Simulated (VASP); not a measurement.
**BiTeI: how cutoff and mesh change the relaxed cell**

Aim: test the relaxed volume of BiTeI against cutoff and mesh. The starting structure is a computed structure from the Materials Project. The first relaxation on each setting starts from this cell expanded by 3 % in volume.

Main program and level: VASP 6.6.1; Kohn-Sham DFT with plane waves and PAW; PBEsol.

## 1. The starting structure

It takes space group P3m1 (No. 156, trigonal). The conventional cell has a = 4.396 Å, b = 4.396 Å, c = 7.223 Å, α = 90.00°, β = 90.00°, γ = 120.00°. Nearest to Bi lie 3 Te at 3.05 Å and 3 I at 3.29 Å. Nearest to I lie 3 Bi at 3.29 Å. Te has 3 Bi at 3.05 Å nearest. Farther neighbours and most contacts between anions are not listed.

## 2. Reference relaxation

This run starts from the cell of an earlier relaxation, which isn't shown; the restart sets up the plane waves anew.

The input, INCAR:

```
SYSTEM = BiTeI
PREC = Accurate
ENCUT = 450
EDIFF = 1E-06
NELM = 100
ISMEAR = 0
SIGMA = 0.03
LREAL = .FALSE.
ALGO = Normal
GGA = PS
NBANDS = 20
LORBIT = 11
LWAVE = .FALSE.
LCHARG = .FALSE.
KPAR = 2
IBRION = 2
NSW = 50
ISIF = 3
EDIFFG = -0.004
```

The input, POSCAR:

```
BiTeI
1.0
    4.3391234150      0.0000000000      0.0000000000
   -2.1695617075      3.7577911076      0.0000000000
    0.0000000000      0.0000000000      6.8323367595
Bi I Te
1 1 1
Direct
    0.0000000000      0.0000000000      0.9212445282
    0.3333333333      0.6666666667      0.2262535664
    0.6666666667      0.3333333333      0.6718018955
```

The input, KPOINTS:

```
Automatic mesh
0
Gamma
6 6 4
0 0 0
```

The projector-augmented-wave data sets are Bi_d, I and Te (PBE family, release 64).

On the command line:

```console
$ mpirun -np 2 vasp_std
```

What it wrote:

```text
[banner, memory and clock lines left out]
running    2 mpi-ranks, on    1 nodes
 distrk:  each k-point on    1 cores,    2 groups
 distr:  one band on    1 cores,    1 groups

 POSCAR found type information on POSCAR BiI Te
 POSCAR found :  3 types and       3 ions
|                                                                             |
|               ----> ADVICE to this user running VASP <----                  |
|                                                                             |
|     You enforced a specific xc type in the INCAR file but a different       |
|     [... a line on the potential file left out ...]
|     I HOPE YOU KNOW WHAT YOU ARE DOING!                                     |
|                                                                             |

 LDA part: xc-table for (Slater+PW92), standard interpolation
 POSCAR, INCAR and KPOINTS ok, starting setup
 FFT: planning ... GRIDC
 FFT: planning ... GRID_SOFT
 FFT: planning ... GRID
 WAVECAR not read
 entering main loop
       N       E                     dE             d eps       ncg     rms          rms(c)
DAV:   1     0.198844255271E+03    0.19884E+03   -0.11013E+04   960   0.120E+03
DAV:   2     0.696046925505E+01   -0.19188E+03   -0.18566E+03  1116   0.288E+02
DAV:   3    -0.102640402021E+02   -0.17225E+02   -0.17023E+02  1200   0.954E+01
DAV:   4    -0.107851197888E+02   -0.52108E+00   -0.52075E+00  1240   0.188E+01
DAV:   5    -0.107972990039E+02   -0.12179E-01   -0.12179E-01  1324   0.257E+00    0.536E+00
DAV:   6    -0.106144955333E+02    0.18280E+00   -0.64539E-01  1248   0.458E+00    0.379E+00
DAV:   7    -0.106106197106E+02    0.38758E-02   -0.11752E-01  1136   0.160E+00    0.128E+00
DAV:   8    -0.106107932541E+02   -0.17354E-03   -0.10462E-02  1088   0.703E-01    0.376E-01
DAV:   9    -0.106108082409E+02   -0.14987E-04   -0.12328E-03  1120   0.235E-01    0.125E-01
DAV:  10    -0.106108399225E+02   -0.31682E-04   -0.15734E-04  1116   0.720E-02    0.241E-02
DAV:  11    -0.106108464944E+02   -0.65719E-05   -0.15669E-05  1480   0.229E-02    0.129E-02
DAV:  12    -0.106108466906E+02   -0.19624E-06   -0.90458E-07   712   0.576E-03
   1 F= -.10610847E+02 E0= -.10610847E+02  d E =-.106108E+02
[... from here on, the cycles between the ionic steps are left out ...]
   2 F= -.10610855E+02 E0= -.10610855E+02  d E =-.809334E-05
   3 F= -.10610688E+02 E0= -.10610688E+02  d E =0.158417E-03
   4 F= -.10610844E+02 E0= -.10610844E+02  d E =0.280201E-05
   5 F= -.10610850E+02 E0= -.10610850E+02  d E =-.339494E-05
   6 F= -.10610852E+02 E0= -.10610852E+02  d E =-.549037E-05
   7 F= -.10610853E+02 E0= -.10610853E+02  d E =-.626994E-05
   8 F= -.10610853E+02 E0= -.10610853E+02  d E =-.662734E-05
   9 F= -.10610857E+02 E0= -.10610857E+02  d E =-.389285E-05
  10 F= -.10610847E+02 E0= -.10610847E+02  d E =0.651875E-05
  11 F= -.10610856E+02 E0= -.10610856E+02  d E =-.227791E-05
  12 F= -.10610858E+02 E0= -.10610858E+02  d E =-.419050E-05
  13 F= -.10610858E+02 E0= -.10610858E+02  d E =-.455820E-05
  14 F= -.10610865E+02 E0= -.10610865E+02  d E =-.734828E-05
  15 F= -.10610726E+02 E0= -.10610726E+02  d E =0.131710E-03
  16 F= -.10610856E+02 E0= -.10610856E+02  d E =0.199433E-05
  17 F= -.10610861E+02 E0= -.10610861E+02  d E =-.336764E-05
  18 F= -.10610863E+02 E0= -.10610863E+02  d E =-.508649E-05
  19 F= -.10610864E+02 E0= -.10610864E+02  d E =-.572881E-05
  20 F= -.10610864E+02 E0= -.10610864E+02  d E =-.603907E-05
 curvature:  -0.02 expect dE=-0.478E-06 dE for cont linesearch -0.213E-06
 ZBRENT: accuracy reached
 trial: gam= 0.00000 g(F)=  0.752E-05 g(S)=  0.172E-04 ort =-0.184E-04 (trialstep = 0.842E+00)
 search vector abs. value=  0.247E-04
 bond charge predicted
       N       E                     dE             d eps       ncg     rms          rms(c)
DAV:   1    -0.106109891193E+02   -0.12496E-03   -0.34702E-03  1260   0.699E-01    0.612E-02
DAV:   2    -0.106108883332E+02    0.10079E-03   -0.19535E-04  1276   0.176E-01    0.270E-02
DAV:   3    -0.106108659923E+02    0.22341E-04   -0.76533E-05  1292   0.977E-02    0.683E-03
DAV:   4    -0.106108662519E+02   -0.25957E-06   -0.25637E-06   776   0.130E-02
  21 F= -.10610866E+02 E0= -.10610866E+02  d E =-.233665E-05
 trial-energy change:   -0.000002  1 .order   -0.000014   -0.000021   -0.000007
 step:   1.2564(harm=  1.2564)  dis= 0.00055  next Energy=   -10.610879 (dE=-0.155E-04)
 reached required accuracy - stopping structural energy minimisation
```

The job ended after 3.1 min (2 MPI ranks of AMD EPYC 7R43, shared host; peak memory 0.41 GiB).

Lines that name or quote the potential files are left out of all logs, and their timing lines are given in words.

Parts of OUTCAR (step 2):

```text
ion  position               nearest neighbor table
   1  0.000  0.000  0.921-   3 3.03   3 3.03   3 3.03   2 3.26   2 3.26   2 3.26
   2  0.333  0.667  0.226-   1 3.26   1 3.26   1 3.26
   3  0.667  0.333  0.672-   1 3.03   1 3.03   1 3.03

  LATTYP: Found a hexagonal cell.
 ALAT       =     4.3391234150
 C/A-ratio  =     1.5745891753

 Subroutine GETGRP returns: Found  6 space group operations
 (whereof  6 operations were pure point group operations)

The static configuration has the point symmetry C_3v.

 Found     24 irreducible k-points:

   k-points           NKPTS =     24   k-points in BZ     NKDIM =     24   number of bands    NBANDS=     20

   dimension x,y,z NGX =    30 NGY =   30 NGZ =   48
   dimension x,y,z NGXF=    60 NGYF=   60 NGZF=   96

   ENCUT  =  450.0 eV  33.07 Ry    5.75 a.u.   7.51  7.51 11.82*2*pi/ulx,y,z

   NELECT =      28.0000    total number of electrons

 k-points in reciprocal lattice and weights: Automatic mesh
   0.00000000  0.00000000  0.00000000       0.007
   0.16666667  0.00000000  0.00000000       0.042
   0.33333333  0.00000000  0.00000000       0.042
   0.50000000  0.00000000  0.00000000       0.021
   0.16666667  0.16666667  0.00000000       0.042
   0.33333333  0.16666667  0.00000000       0.083
   0.33333333  0.33333333  0.00000000       0.014
   0.00000000  0.00000000  0.25000000       0.014
   0.16666667  0.00000000  0.25000000       0.042
[...]
0.33333333  0.16666667  0.50000000       0.083
   0.33333333  0.33333333  0.50000000       0.014

 average (electrostatic) potential at core
       1-106.1665       2 -90.8371       3 -89.1572

 E-fermi :   4.6059

 k-point     1 :       0.0000    0.0000    0.0000
  band No.  band energies     occupation
    ...
     10       3.0839      2.00000
     11       3.0839      2.00000
     12       3.5618      2.00000
     13       3.5618      2.00000
     14       3.6470      2.00000
     15       6.0262      0.00000
     16       6.5338      0.00000
     17       6.5338      0.00000
     18      10.2659      0.00000
     19      10.6918      0.00000
    ...

 k-point     2 :       0.1667    0.0000    0.0000
  band No.  band energies     occupation
    ...
     10       2.2350      2.00000
     11       2.5335      2.00000
     12       3.7027      2.00000
     13       3.7237      2.00000
     14       4.1846      2.00000
     15       6.0705      0.00000
     16       6.7354      0.00000
     17       6.7420      0.00000
     18       9.8004      0.00000
     19      10.6899      0.00000
    ...

 k-point     3 :       0.3333    0.0000    0.0000
  band No.  band energies     occupation
    ...
     10       1.2820      2.00000
     11       1.9143      2.00000
     12       2.8121      2.00000
     13       3.6530      2.00000
     14       4.0002      2.00000
     15       6.0938      0.00000
     16       6.9340      0.00000
     17       7.8020      0.00000
     18       8.8409      0.00000
     19      11.5072      0.00000
    ...

  Total       -0.0099864     -0.0099864      0.0014101      0.0000000     -0.0000000      0.0000000
  in kB       -0.1435486     -0.1435486      0.0202691      0.0000000     -0.0000000      0.0000000
  external PRESSURE =      -0.0889427 kB  Pullay stress =       0.0000000 kB

  energy-cutoff  :      450.00
  volume of cell :      111.46
      direct lattice vectors                 reciprocal lattice vectors
     4.338904211 -0.000000000  0.000000000     0.230472938  0.133063613 -0.000000000
    -2.169452105  3.757601271 -0.000000000     0.000000000  0.266127225 -0.000000000
     0.000000000  0.000000000  6.836411886    -0.000000000  0.000000000  0.146275563

 POSITION                                       TOTAL-FORCE (eV/Angst)
 -----------------------------------------------------------------------------------
      0.00000      0.00000      6.29806         0.000000      0.000000      0.002476
     -0.00000      2.50507      1.54569        -0.000000     -0.000000     -0.003304
      2.16945      1.25253      4.59374         0.000000      0.000000      0.000827
 -----------------------------------------------------------------------------------
    total drift:                               -0.000000     -0.000000      0.000101

  FREE ENERGIE OF THE ION-ELECTRON SYSTEM (eV)
  ---------------------------------------------------
  free  energy   TOTEN  =       -10.6108662519 eV

  energy  without entropy=      -10.6108662519  energy(sigma->0) =      -10.61086625

 reached required accuracy - stopping structural energy minimisation

 total charge
# of ion       s       p       d       tot
------------------------------------------
    1        1.607   1.101   9.951  12.658
    2        1.520   2.729   0.015   4.265
    3        1.402   1.922   0.022   3.346
--------------------------------------------------
tot          4.528   5.752   9.989  20.269

[... 3 further parts left out ...]
```

Logs of long relaxations may skip ionic steps without a mark.

The PAW data sets were made with PBE, which is usual practice but a small mismatch for other functionals. The run keeps the 6 symmetry operations of its start, so it cannot find a distortion of lower symmetry.

The reference relaxation ends at 37.153 Å³ an atom.

## 3. Relaxation with a cutoff of 240 eV

Against step 2 the input has ENCUT = 240. This run starts from the cell of an earlier relaxation, which isn't shown; the restart sets up the plane waves anew.

INCAR: that of step 2 with these lines changed.

```diff
@@ -2,3 +2,3 @@
 PREC = Accurate
-ENCUT = 450
+ENCUT = 240
 EDIFF = 1E-06
```

The input, POSCAR:

```
BiTeI
1.0
    4.3357960321      0.0000000000      0.0000000000
   -2.1678980161      3.7549095095      0.0000000000
    0.0000000000      0.0000000000      6.8526457909
Bi I Te
1 1 1
Direct
    0.0000000000      0.0000000000      0.9213423660
    0.3333333333      0.6666666667      0.2255243138
    0.6666666667      0.3333333333      0.6724333102
```

KPOINTS is that of step 2.

On the command line:

```console
$ mpirun -np 2 vasp_std
```

What it wrote:

```text
[banner, memory and clock lines left out]
running    2 mpi-ranks, on    1 nodes
[...]
[... a notice as in an earlier step ...]

 LDA part: xc-table for (Slater+PW92), standard interpolation
 POSCAR, INCAR and KPOINTS ok, starting setup
[...]
entering main loop
       N       E                     dE             d eps       ncg     rms          rms(c)
DAV:   1     0.150149055260E+03    0.15015E+03   -0.81341E+03  1016   0.768E+02
DAV:   2    -0.219957119702E+00   -0.15037E+03   -0.14619E+03  1148   0.232E+02
DAV:   3    -0.105522151610E+02   -0.10332E+02   -0.10273E+02  1144   0.687E+01
DAV:   4    -0.107914628573E+02   -0.23925E+00   -0.23916E+00  1280   0.119E+01
[...]
DAV:  10    -0.106069358732E+02   -0.29526E-04   -0.14443E-04  1104   0.643E-02    0.236E-02
DAV:  11    -0.106069424898E+02   -0.66166E-05   -0.13920E-05  1244   0.198E-02    0.128E-02
DAV:  12    -0.106069427297E+02   -0.23989E-06   -0.92692E-07   712   0.611E-03
   1 F= -.10606943E+02 E0= -.10606943E+02  d E =-.106069E+02
[...]
4 F= -.10607780E+02 E0= -.10607780E+02  d E =-.837064E-03
   5 F= -.10607993E+02 E0= -.10607993E+02  d E =-.213576E-03
   6 F= -.10608299E+02 E0= -.10608299E+02  d E =-.519144E-03
   7 F= -.10608487E+02 E0= -.10608487E+02  d E =-.188481E-03
   8 F= -.10608684E+02 E0= -.10608684E+02  d E =-.384871E-03
   9 F= -.10608758E+02 E0= -.10608758E+02  d E =-.739199E-04
  10 F= -.10608758E+02 E0= -.10608758E+02  d E =-.744643E-04
  11 F= -.10608758E+02 E0= -.10608758E+02  d E =-.737066E-04
  12 F= -.10608763E+02 E0= -.10608763E+02  d E =-.533173E-05
  13 F= -.10608768E+02 E0= -.10608768E+02  d E =-.109547E-04
  14 F= -.10608770E+02 E0= -.10608770E+02  d E =-.132264E-05
  15 F= -.10608770E+02 E0= -.10608770E+02  d E =-.131861E-05
  16 F= -.10608767E+02 E0= -.10608767E+02  d E =0.117638E-05
  17 F= -.10608769E+02 E0= -.10608769E+02  d E =-.249433E-06
  18 F= -.10608769E+02 E0= -.10608769E+02  d E =-.922066E-06
  19 F= -.10608770E+02 E0= -.10608770E+02  d E =-.111046E-05
  20 F= -.10608770E+02 E0= -.10608770E+02  d E =-.112397E-05
  21 F= -.10608771E+02 E0= -.10608771E+02  d E =-.109051E-05
[...]
trial-energy change:   -0.000001  1 .order   -0.000001   -0.000001   -0.000001
 step:   1.6128(harm=  4.7057)  dis= 0.00032  next Energy=   -10.608775 (dE=-0.570E-05)
 reached required accuracy - stopping structural energy minimisation
```

The job ended after 56 s (2 MPI ranks; peak memory 0.27 GiB; 1.9 min of CPU time).

OUTCAR, selected parts (step 3):

```text
  Total        0.0012688      0.0012688     -0.0080983     -0.0000000      0.0000000     -0.0000000
  in kB        0.0184882      0.0184882     -0.1180014     -0.0000000      0.0000000     -0.0000000
  external PRESSURE =      -0.0270083 kB  Pullay stress =       0.0000000 kB

 POSITION                                       TOTAL-FORCE (eV/Angst)
 -----------------------------------------------------------------------------------
      0.00000     -0.00000      6.25881        -0.000000      0.000000     -0.003788
     -0.00000      2.49582      1.55332         0.000000     -0.000000      0.001446
      2.16144      1.24791      4.54856         0.000000     -0.000000      0.002342
 -----------------------------------------------------------------------------------
    total drift:                               -0.000000      0.000000      0.002179

  FREE ENERGIE OF THE ION-ELECTRON SYSTEM (eV)
  ---------------------------------------------------
  free  energy   TOTEN  =       -10.6087706851 eV

  energy  without entropy=      -10.6087706851  energy(sigma->0) =      -10.60877069

[... 2 parts as in an earlier step ...]

[... 2 further parts left out ...]
[key lines of the parts left out:]
E-fermi :   4.7874
```

With a cutoff of 240 eV the cell ends at 36.652 Å³ an atom, -1.35 % from the reference, and since the restart alone still moved it by -1.4 % it may not have settled.

## 4. Relaxation with a 3×3×2 mesh

Against step 2 the input has a 3×3×2 mesh. This run starts from the cell of an earlier relaxation, which isn't shown; the restart sets up the plane waves anew.

INCAR: that of step 3 with these lines changed.

```diff
@@ -2,3 +2,3 @@
 PREC = Accurate
-ENCUT = 240
+ENCUT = 450
 EDIFF = 1E-06
```

The input, POSCAR:

```
BiTeI
1.0
    4.3729049242      0.0000000000      0.0000000000
   -2.1864524621      3.7870467527      0.0000000000
    0.0000000000      0.0000000000      7.0623988723
Bi I Te
1 1 1
Direct
    0.0000000000      0.0000000000      0.9211508529
    0.3333333333      0.6666666667      0.2112186246
    0.6666666667      0.3333333333      0.6869305125
```

The input, KPOINTS:

```
Automatic mesh
0
Gamma
3 3 2
0 0 0
```

On the command line:

```console
$ mpirun -np 2 vasp_std
```

What it wrote:

```text
[... set-up lines as in an earlier step ...]
 entering main loop
       N       E                     dE             d eps       ncg     rms          rms(c)
DAV:   1     0.201543453171E+03    0.20154E+03   -0.11145E+04   240   0.121E+03
DAV:   2     0.814027636145E+01   -0.19340E+03   -0.18730E+03   260   0.288E+02
DAV:   3    -0.101605582642E+02   -0.18301E+02   -0.18082E+02   304   0.983E+01
DAV:   4    -0.107593049788E+02   -0.59875E+00   -0.59840E+00   316   0.194E+01
[...]
DAV:  10    -0.105739071734E+02   -0.32780E-04   -0.15569E-04   288   0.717E-02    0.244E-02
DAV:  11    -0.105739152251E+02   -0.80517E-05   -0.15227E-05   344   0.236E-02    0.137E-02
DAV:  12    -0.105739159379E+02   -0.71278E-06   -0.18110E-06   224   0.763E-03
   1 F= -.10573916E+02 E0= -.10573916E+02  d E =-.105739E+02
[...]
reached required accuracy - stopping structural energy minimisation
```

Elapsed: 6.2 s, on 2 MPI ranks; peak memory 0.32 GiB.

OUTCAR, selected parts (step 4):

```text
  Total        0.0002794      0.0002794      0.0045971      0.0000000      0.0000000      0.0000000
  in kB        0.0038270      0.0038270      0.0629754      0.0000000      0.0000000      0.0000000
  external PRESSURE =       0.0235431 kB  Pullay stress =       0.0000000 kB

 POSITION                                       TOTAL-FORCE (eV/Angst)
 -----------------------------------------------------------------------------------
      0.00000      0.00000      6.50553         0.000000     -0.000000     -0.001851
     -0.00000      2.52470      1.49171        -0.000000      0.000000      0.000183
      2.18645      1.26235      4.85138         0.000000     -0.000000      0.001667
 -----------------------------------------------------------------------------------
    total drift:                               -0.000000     -0.000000     -0.001264

  FREE ENERGIE OF THE ION-ELECTRON SYSTEM (eV)
  ---------------------------------------------------
  free  energy   TOTEN  =       -10.5739159379 eV

  energy  without entropy=      -10.5739159379  energy(sigma->0) =      -10.57391594

[... 1 part as in an earlier step ...]

[... 3 further parts left out ...]
[key lines of the parts left out:]
E-fermi :   3.8982
```

With a 3×3×2 mesh the cell ends at 38.985 Å³ an atom, +4.93 % from the reference, a by +0.8 % and c by +3.3 %.

(Continued in part 2 of 2.)

[Lines on the potential files, build, host, timing and source positions are cut from VASP's logs without a mark.]

[Logs are printed without paths, hosts, clocks, repeated set-up lines and the standing remarks that a program may print on its own settings, such as how far it seeks lower states.]

[Hosts, paths, dates, database ids (printed as entryN), source tags and the programs' standing remarks are cut or masked in the printed files.]
